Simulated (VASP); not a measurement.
# BiP with RPBE: from relaxation to properties, part 2 of 5

What structure does BiP take at this level, and what are its properties? The cell is invented: it takes the structure of a Materials Project entry for Bi (space group 229 there), with some of its atoms replaced by other elements, volume scaled by an estimate. It may not be a known or stable phase. Left out of this account: 1 further run (bands with RPBE: it shows nothing beyond the runs told).

VASP 6.6.1; RPBE; plane waves and PAW (Bi_d, P); invented cell.

Still holding for the runs below: The k-mesh is coarse for a metal.

So far. Step 2 (Rough relaxation of the start cell): It ends with a largest force of 0.018 eV/Å and a pressure of -0.04 GPa.

### Step 3. Relaxing cell and atoms (RPBE)

Properties are meant for the cell that this level of theory prefers, so cell and atoms are relaxed first (ISIF = 3) until forces and stress are small; EDIFFG sets the threshold.

Contents of INCAR:

```
SYSTEM = BiP
PREC = Accurate
ENCUT = 400
EDIFF = 1E-06
NELM = 100
ISMEAR = 0
SIGMA = 0.05
LREAL = .FALSE.
ALGO = Normal
GGA = RP
NBANDS = 16
LORBIT = 11
LWAVE = .FALSE.
LCHARG = .FALSE.
IBRION = 2
NSW = 60
ISIF = 3
EDIFFG = -0.01
```

Contents of POSCAR:

```
BiP
1.0
    3.6217529300      0.0000000000      0.0000000000
    0.0000000000      3.6217529300      0.0000000000
    0.0000000000      0.0000000000      3.6217538800
Bi P
1 1
Direct
    0.5000000000      0.5000000000      0.9970320420
    0.0000000000      0.0000000000      0.4986149580
```

Contents of KPOINTS:

```
Automatic mesh
0
Gamma
7 7 7
0 0 0
```

PAW data sets: Bi_d and P (PBE family, release 64).

The cell reached was symmetrised within 0.01 Å before this step, which raises the operations from 2 to 8, which the run then keeps.

Started as:

```bash
$ mpirun -np 1 vasp_std
```

Output:

```text
[banner, memory and clock lines left out]
running    1 mpi-ranks, on    1 nodes
 distrk:  each k-point on    1 cores,    1 groups
 distr:  one band on    1 cores,    1 groups

 POSCAR found type information on POSCAR BiP
 POSCAR found :  2 types and       2 ions
 [... a notice as in an earlier step ...]

 LDA part: xc-table for (Slater+PW92), standard interpolation
 POSCAR, INCAR and KPOINTS ok, starting setup
 FFT: planning ... GRIDC
 FFT: planning ... GRID_SOFT
 FFT: planning ... GRID
 WAVECAR not read
 entering main loop
       N       E                     dE             d eps       ncg     rms          rms(c)
DAV:   1     0.135218924516E+03    0.13522E+03   -0.92910E+03  1296   0.118E+03
DAV:   2     0.519563342719E+00   -0.13470E+03   -0.13198E+03  1456   0.312E+02
DAV:   3    -0.777046985286E+01   -0.82900E+01   -0.82435E+01  1656   0.808E+01
DAV:   4    -0.794192099131E+01   -0.17145E+00   -0.17141E+00  1680   0.132E+01
DAV:   5    -0.794835229759E+01   -0.64313E-02   -0.64312E-02  1752   0.223E+00    0.330E+00
DAV:   6    -0.767207357794E+01    0.27628E+00   -0.92710E-01  1904   0.574E+00    0.194E+00
DAV:   7    -0.767411060245E+01   -0.20370E-02   -0.89831E-02  1584   0.154E+00    0.997E-01
DAV:   8    -0.767321608832E+01    0.89451E-03   -0.94485E-03  1656   0.861E-01    0.939E-02
DAV:   9    -0.767290724814E+01    0.30884E-03   -0.23075E-03  1888   0.291E-01    0.901E-02
DAV:  10    -0.767294968144E+01   -0.42433E-04   -0.18229E-04  1568   0.878E-02    0.403E-02
DAV:  11    -0.767294045914E+01    0.92223E-05   -0.55477E-05  1744   0.634E-02    0.437E-03
DAV:  12    -0.767294053599E+01   -0.76850E-07   -0.36596E-06  1528   0.141E-02
   1 F= -.76729405E+01 E0= -.76717587E+01  d E =-.767294E+01
 curvature:   0.00 expect dE= 0.000E+00 dE for cont linesearch  0.000E+00
 trial: gam= 0.00000 g(F)=  0.239E-05 g(S)=  0.395E-02 ort = 0.000E+00 (trialstep = 0.100E+01)
 search vector abs. value=  0.395E-02
 bond charge predicted
       N       E                     dE             d eps       ncg     rms          rms(c)
DAV:   1    -0.772627999384E+01   -0.53340E-01   -0.13898E+00  1632   0.176E+01    0.123E+00
DAV:   2    -0.768250847384E+01    0.43772E-01   -0.74297E-02  1624   0.439E+00    0.509E-01
DAV:   3    -0.767389027869E+01    0.86182E-02   -0.35049E-02  1704   0.273E+00    0.670E-02
DAV:   4    -0.767402246034E+01   -0.13218E-03   -0.67968E-04  1464   0.255E-01    0.459E-02
DAV:   5    -0.767411105594E+01   -0.88596E-04   -0.12762E-04  1472   0.885E-02    0.148E-02
DAV:   6    -0.767412270314E+01   -0.11647E-04   -0.18991E-05  1736   0.332E-02    0.531E-03
DAV:   7    -0.767411905481E+01    0.36483E-05   -0.37372E-06  1376   0.118E-02    0.205E-03
DAV:   8    -0.767411889552E+01    0.15929E-06   -0.98975E-08   880   0.241E-03
   2 F= -.76741189E+01 E0= -.76725515E+01  d E =-.117836E-02
 trial-energy change:   -0.001178  1 .order   -0.001148   -0.003954    0.001658
 step:   0.7112(harm=  0.7046)  dis= 0.00017  next Energy=    -7.674358 (dE=-0.142E-02)
 bond charge predicted
       N       E                     dE             d eps       ncg     rms          rms(c)
DAV:   1    -0.767868151803E+01   -0.45625E-02   -0.11816E-01  1648   0.525E+00    0.352E-01
DAV:   2    -0.767507660740E+01    0.36049E-02   -0.61378E-03  1616   0.126E+00    0.147E-01
DAV:   3    -0.767434724809E+01    0.72936E-03   -0.30323E-03  1752   0.795E-01    0.202E-02
DAV:   4    -0.767435234575E+01   -0.50977E-05   -0.57775E-05  1440   0.758E-02    0.131E-02
DAV:   5    -0.767435089437E+01    0.14514E-05   -0.11285E-05  1480   0.280E-02    0.418E-03
DAV:   6    -0.767434943500E+01    0.14594E-05   -0.11424E-06  1136   0.850E-03    0.135E-03
DAV:   7    -0.767435025866E+01   -0.82366E-06   -0.27530E-07   824   0.426E-03
   3 F= -.76743503E+01 E0= -.76729024E+01  d E =-.140972E-02
 curvature:  -0.35 expect dE=-0.893E-06 dE for cont linesearch -0.850E-08
 trial: gam= 0.00311 g(F)=  0.250E-05 g(S)=  0.401E-07 ort =-0.977E-05 (trialstep = 0.942E+00)
 search vector abs. value=  0.251E-05
 reached required accuracy - stopping structural energy minimisation
```

Wall time 18 s (1 MPI rank of Intel Xeon Platinum 8259CL at 2.50GHz (Skylake/Cascade Lake), shared host); peak memory 0.15 GiB.

Parts of OUTCAR (step 3):

```text
  LATTYP: Found a simple cubic cell.
 ALAT       =     3.6217529300

 Subroutine GETGRP returns: Found  8 space group operations
 (whereof  8 operations were pure point group operations)

The static configuration has the point symmetry C_4v.

 Found     40 irreducible k-points:

   k-points           NKPTS =     40   k-points in BZ     NKDIM =     40   number of bands    NBANDS=     16

   dimension x,y,z NGX =    24 NGY =   24 NGZ =   24
   dimension x,y,z NGXF=    48 NGYF=   48 NGZF=   48

   ENCUT  =  400.0 eV  29.40 Ry    5.42 a.u.   5.91  5.91  5.91*2*pi/ulx,y,z

   NELECT =      20.0000    total number of electrons

 E-fermi :   8.0188

 k-point     1 :       0.0000    0.0000    0.0000
  band No.  band energies     occupation
    ...
      6      -5.9080      2.00000
      7       1.2329      2.00000
      8       6.1300      2.00000
      9       6.1300      2.00000
     10       6.1302      2.00000
     11      11.8118      0.00000
     12      11.8123      0.00000
     13      13.7695      0.00000
     14      13.7695      0.00000
     15      13.7701      0.00000
    ...

 k-point     2 :       0.1429    0.0000    0.0000
  band No.  band energies     occupation
    ...
      6      -5.6839      2.00000
      7       0.6908      2.00000
      8       5.9808      2.00000
      9       6.3598      2.00000
     10       6.3599      2.00000
     11      11.9866      0.00000
     12      12.1663      0.00000
     13      13.0987      0.00000
     14      13.0992      0.00000
     15      13.5464      0.00000
    ...

  Total        0.0008503      0.0008503      0.0004661      0.0000000     -0.0000000      0.0000000
  in kB        0.0290230      0.0290230      0.0159101      0.0000000     -0.0000000      0.0000000
  external PRESSURE =       0.0246520 kB  Pullay stress =       0.0000000 kB

  energy-cutoff  :      400.00
  volume of cell :       46.94
      direct lattice vectors                 reciprocal lattice vectors
     3.607234395  0.000000000 -0.000000000     0.277220688  0.000000000 -0.000000000
     0.000000000  3.607234395  0.000000000     0.000000000  0.277220688  0.000000000
     0.000000000 -0.000000000  3.607231848     0.000000000 -0.000000000  0.277220884

 POSITION                                       TOTAL-FORCE (eV/Angst)
 -----------------------------------------------------------------------------------
      1.80362      1.80362      3.59636        -0.000000      0.000000     -0.005087
      0.00000     -0.00000      1.79879         0.000000     -0.000000      0.005087
 -----------------------------------------------------------------------------------
    total drift:                                0.000000     -0.000000      0.000684

  FREE ENERGIE OF THE ION-ELECTRON SYSTEM (eV)
  ---------------------------------------------------
  free  energy   TOTEN  =        -7.6743502587 eV

  energy  without entropy=       -7.6714545298  energy(sigma->0) =       -7.67290239

 total charge
# of ion       s       p       d       tot
------------------------------------------
    1        1.595   1.094   9.949  12.639
    2        1.123   1.272   0.000   2.395
--------------------------------------------------
tot          2.719   2.366   9.949  15.034

[... 1 part as in an earlier step ...]

[... 7 further parts left out ...]
```

CONTCAR:

```
BiP
   1.00000000000000
     3.6072343945506966    0.0000000000000000   -0.0000000000000000
     0.0000000000000000    3.6072343945506966    0.0000000000000000
     0.0000000000000000   -0.0000000000000000    3.6072318483389418
  Bi              P
     1     1
Direct
     0.5000000000000000    0.5000000000000000    0.9969850480986790
     0.0000000000000000    0.0000000000000000    0.4986619519013191
```

The run keeps the 8 symmetry operations of its start, so it cannot find a distortion of lower symmetry.

The steps of the relaxation:

```
step  energy less that of the first step (eV)  largest force (eV/Å)  pressure (GPa)  volume (Å³)
   1                                   0.0000                0.0050           -0.79        47.51
   2                                  -0.0012                0.0048            0.34        46.71
   3                                  -0.0014                0.0051            0.00        46.94
```

```
conventional cell, symmetrised  before  after  change
                         a (Å)   3.622  3.607  -0.4 %
                         b (Å)   3.622  3.607  -0.4 %
                         c (Å)   3.622  3.607  -0.4 %
              volume (Å³/atom)   23.75  23.47  -1.2 %
```

The relaxed structure:

```xyz
2
Lattice="3.6072 0.0000 0.0000 0.0000 3.6072 0.0000 0.0000 0.0000 3.6072" Properties=species:S:1:pos:R:3 pbc="T T T"
Bi    1.8036    1.8036    3.5964
P     0.0000    0.0000    1.7988
```

Numbers from this step:

- irreducible k-points: 40
- symmetry operations: 8
- free energy (TOTEN): -7.674 eV
- energy at zero smearing: -7.673 eV
- Fermi energy: 8.019 eV
- pressure: 0.002465 GPa

It ends with a largest force of 0.005 eV/Å and a pressure of 0.00 GPa.

### Step 4. Second relaxation

The basis stayed that of the start cell while the cell moved. A rerun from the cell reached resets it; the error of the finite cutoff stays.

INCAR is that of step 3.

Contents of POSCAR:

```
BiP
1.0
    3.6072343946      0.0000000000      0.0000000000
    0.0000000000      3.6072343946      0.0000000000
    0.0000000000      0.0000000000      3.6072318483
Bi P
1 1
Direct
    0.5000000000      0.5000000000      0.9969850481
    0.0000000000      0.0000000000      0.4986619519
```

KPOINTS is that of step 3.

Started as:

```bash
$ mpirun -np 1 vasp_std
```

Output:

```text
[... set-up lines as in an earlier step ...]
 entering main loop
       N       E                     dE             d eps       ncg     rms          rms(c)
DAV:   1     0.133386923613E+03    0.13339E+03   -0.92366E+03  1288   0.116E+03
DAV:   2     0.449432548510E+00   -0.13294E+03   -0.13044E+03  1392   0.309E+02
DAV:   3    -0.777305814099E+01   -0.82225E+01   -0.81711E+01  1640   0.807E+01
DAV:   4    -0.794313472155E+01   -0.17008E+00   -0.17001E+00  1648   0.129E+01
DAV:   5    -0.794898107044E+01   -0.58463E-02   -0.58462E-02  1768   0.205E+00    0.333E+00
DAV:   6    -0.767358725987E+01    0.27539E+00   -0.90843E-01  1928   0.579E+00    0.197E+00
DAV:   7    -0.767517770595E+01   -0.15904E-02   -0.89758E-02  1560   0.154E+00    0.101E+00
DAV:   8    -0.767427233381E+01    0.90537E-03   -0.93397E-03  1624   0.865E-01    0.947E-02
DAV:   9    -0.767396671268E+01    0.30562E-03   -0.22205E-03  1880   0.292E-01    0.900E-02
DAV:  10    -0.767400591073E+01   -0.39198E-04   -0.17940E-04  1568   0.885E-02    0.371E-02
DAV:  11    -0.767399756871E+01    0.83420E-05   -0.55847E-05  1744   0.637E-02    0.456E-03
DAV:  12    -0.767399768737E+01   -0.11866E-06   -0.37237E-06  1544   0.142E-02
   1 F= -.76739977E+01 E0= -.76725499E+01  d E =-.767400E+01
 curvature:   0.00 expect dE= 0.000E+00 dE for cont linesearch  0.000E+00
 trial: gam= 0.00000 g(F)=  0.230E-05 g(S)=  0.212E-05 ort = 0.000E+00 (trialstep = 0.100E+01)
 search vector abs. value=  0.442E-05
 reached required accuracy - stopping structural energy minimisation
```

Run time: 8.8 s. Hardware: 1 MPI rank; peak memory 0.15 GiB.

From OUTCAR (step 4):

```text
  LATTYP: Found a simple cubic cell.
 ALAT       =     3.6072343946

The static configuration has the point symmetry C_4v.

 Found     40 irreducible k-points:

   ENCUT  =  400.0 eV  29.40 Ry    5.42 a.u.   5.88  5.88  5.88*2*pi/ulx,y,z

   NELECT =      20.0000    total number of electrons

 E-fermi :   8.0188

 k-point     1 :       0.0000    0.0000    0.0000
  band No.  band energies     occupation
    ...
      6      -5.9080      2.00000
      7       1.2328      2.00000
      8       6.1300      2.00000
      9       6.1300      2.00000
     10       6.1302      2.00000
     11      11.8118      0.00000
     12      11.8123      0.00000
     13      13.7695      0.00000
     14      13.7695      0.00000
     15      13.7700      0.00000
    ...

 k-point     3 :       0.0000    0.0000    0.1429
  band No.  band energies     occupation
    ...
      6      -5.6839      2.00000
      7       0.6908      2.00000
      8       5.9809      2.00000
      9       6.3598      2.00000
     10       6.3598      2.00000
     11      11.9872      0.00000
     12      12.1658      0.00000
     13      13.0987      0.00000
     14      13.0987      0.00000
     15      13.5469      0.00000
    ...

  Total       -0.0052832     -0.0052832     -0.0056683      0.0000000      0.0000000      0.0000000
  in kB       -0.1803360     -0.1803360     -0.1934816      0.0000000      0.0000000      0.0000000
  external PRESSURE =      -0.1847179 kB  Pullay stress =       0.0000000 kB

  energy-cutoff  :      400.00
  volume of cell :       46.94
      direct lattice vectors                 reciprocal lattice vectors
     3.607234395  0.000000000  0.000000000     0.277220688  0.000000000  0.000000000
     0.000000000  3.607234395  0.000000000     0.000000000  0.277220688  0.000000000
     0.000000000  0.000000000  3.607231848     0.000000000  0.000000000  0.277220884

 POSITION                                       TOTAL-FORCE (eV/Angst)
 -----------------------------------------------------------------------------------
      1.80362      1.80362      3.59636         0.000000      0.000000     -0.004886
      0.00000      0.00000      1.79879         0.000000     -0.000000      0.004886
 -----------------------------------------------------------------------------------
    total drift:                                0.000000     -0.000000      0.001081

  FREE ENERGIE OF THE ION-ELECTRON SYSTEM (eV)
  ---------------------------------------------------
  free  energy   TOTEN  =        -7.6739976874 eV

  energy  without entropy=       -7.6711021349  energy(sigma->0) =       -7.67254991

[... 8 parts as in an earlier step ...]

[... 4 further parts left out ...]
```

CONTCAR:

```
BiP
   1.00000000000000
     3.6072343945999998    0.0000000000000000    0.0000000000000000
     0.0000000000000000    3.6072343945999998    0.0000000000000000
     0.0000000000000000    0.0000000000000000    3.6072318483000001
  Bi              P
     1     1
Direct
     0.5000000000000000    0.5000000000000000    0.9969850481000009
     0.0000000000000000    0.0000000000000000    0.4986619518999973
```

Little changed from the start: no atom moved by 0.005 Å and no cell edge by 0.1 %.

Numbers from this step:

* pressure: -0.01847 GPa
* SCF cycles over all ionic steps: 12

It ends with a largest force of 0.005 eV/Å and a pressure of -0.02 GPa. The volume moved by under 0.01 %: the run met its threshold at the first step.

### Step 5. Density, ELF and potential (RPBE)

The relaxed cell gets a fresh self-consistent run, on a basis set for its own volume, to fix the density and to check the remaining stress.

Edit INCAR of step 4 so:

```diff
@@ -13,6 +13,5 @@
 LWAVE = .FALSE.
-LCHARG = .FALSE.
-IBRION = 2
-NSW = 60
-ISIF = 3
-EDIFFG = -0.01
+LCHARG = .TRUE.
+ISIF = 2
+LELF = .TRUE.
+LVHAR = .TRUE.
```

POSCAR is that of step 4.

KPOINTS is that of step 4.

Started as:

```bash
$ mpirun -np 1 vasp_std
```

Output:

```text
[... set-up lines as in an earlier step ...]
 entering main loop
       N       E                     dE             d eps       ncg     rms          rms(c)
[... 12 cycles as in an earlier step ...]
   1 F= -.76739977E+01 E0= -.76725499E+01  d E =-.289555E-02
```

Elapsed: 9 s, on 1 MPI rank; peak memory 0.14 GiB.

Parts of OUTCAR (step 5):

```text
   NELECT =      20.0000    total number of electrons

 E-fermi :   8.0188

[... 20 parts as in an earlier step ...]

[... 2 further parts left out ...]
```

Numbers from this step:

* SCF cycles: 12

Valence electrons inside each PAW sphere by angular momentum. Sphere charges, by row:

```csv
atom,s (e),p (e),d (e),tot (e)
Bi1,1.595,1.094,9.949,12.64
P2,1.123,1.272,0,2.395
```

ELF in the ac plane at fractional y = 0.000, with atoms of P within 0.2 Å of it. It is the smooth field of the valence electrons, not physical close to the nuclei.

Ten even steps from '_' (0.11) to '@' (0.82), each cell a mean:
```
....____________________....
++====::..__________..--====
@@%%%%**--..______::==##%%@@
@@@@@@%%**::____..--**@@@@@@
##%%@@@@%%==____..++%%@@@@%%
--++%%@@%%==____..**@@@@%%++
::++%%@@%%==____..**@@@@##==
**##@@@@%%==____..++%%@@@@##
@@@@@@@@##--____..==##@@@@@@
@@@@@@##==::______::++%%@@@@
##**++==::..______..::==****
::......______________....::
____________________________
```
Columns run along a (3.6 Å), rows up along c (3.6 Å). Atoms in or near the plane, at fractional coordinates: P at (0.00, 0.50).

Electrostatic potential energy in the ac plane at fractional y = 0.000, with atoms of P within 0.2 Å of it. With pseudopotentials it is smooth inside the atoms' cores, unlike the true potential.

Ten even steps from '_' (-85 eV) to '@' (3 eV), each cell a mean:
```
@@@@@@@@@@@@@@@@@@@@@@@@@@@@
@@@@@@@@@@@@@@@@@@@@@@@@@@@@
%%@@@@@@@@@@@@@@@@@@@@@@@@@@
**##%%@@@@@@@@@@@@@@@@@@%%**
..::++%%@@@@@@@@@@@@@@##++::
____--##@@@@@@@@@@@@@@**::__
____::##@@@@@@@@@@@@@@**::__
__..==%%@@@@@@@@@@@@@@##--..
==++##@@@@@@@@@@@@@@@@%%##++
%%%%@@@@@@@@@@@@@@@@@@@@@@%%
@@@@@@@@@@@@@@@@@@@@@@@@@@@@
@@@@@@@@@@@@@@@@@@@@@@@@@@@@
@@@@@@@@@@@@@@@@@@@@@@@@@@@@
```
Columns run along a (3.6 Å; values clipped at the 3rd and 97th percentile), rows up along c (3.6 Å). Atoms in or near the plane, at fractional coordinates: P at (0.00, 0.50).

Valence density in the ac plane at fractional y = 0.000, with atoms of P within 0.2 Å of it. It is the smooth field of the valence electrons, not physical close to the nuclei.

Ten even steps from '0' (-0.17 e/Å³) to '9' (0.66 e/Å³), each cell a mean:
```
33333333333333
44333333333344
66543333334556
99864333334689
89975433345898
15986433346984
04986433346983
68985433346997
99865333345799
77654333334567
54433333333445
33333333333333
33333333333333
```
Columns run along a (3.6 Å), rows up along c (3.6 Å). Atoms in or near the plane, at fractional coordinates: P at (0.00, 0.50).

In this run the pressure is -0.02 GPa, small enough to go on.

(Continued in part 3 of 5.)

[Lines on the potential files, build, host, timing and source positions are cut from VASP's logs without a mark.]

[Logs are printed without paths, hosts, clocks, repeated set-up lines and the standing remarks that a program may print on its own settings, such as how far it seeks lower states.]

[Hosts, paths, dates, database ids (printed as entryN), source tags and the programs' standing remarks are cut or masked in the printed files.]

[A measured line is paired with the nearest computed mode of its activity, which favours agreement.]

[In band tables of VASP the shares of atoms and orbitals are scaled to a sum of 1 inside the atoms' spheres.]
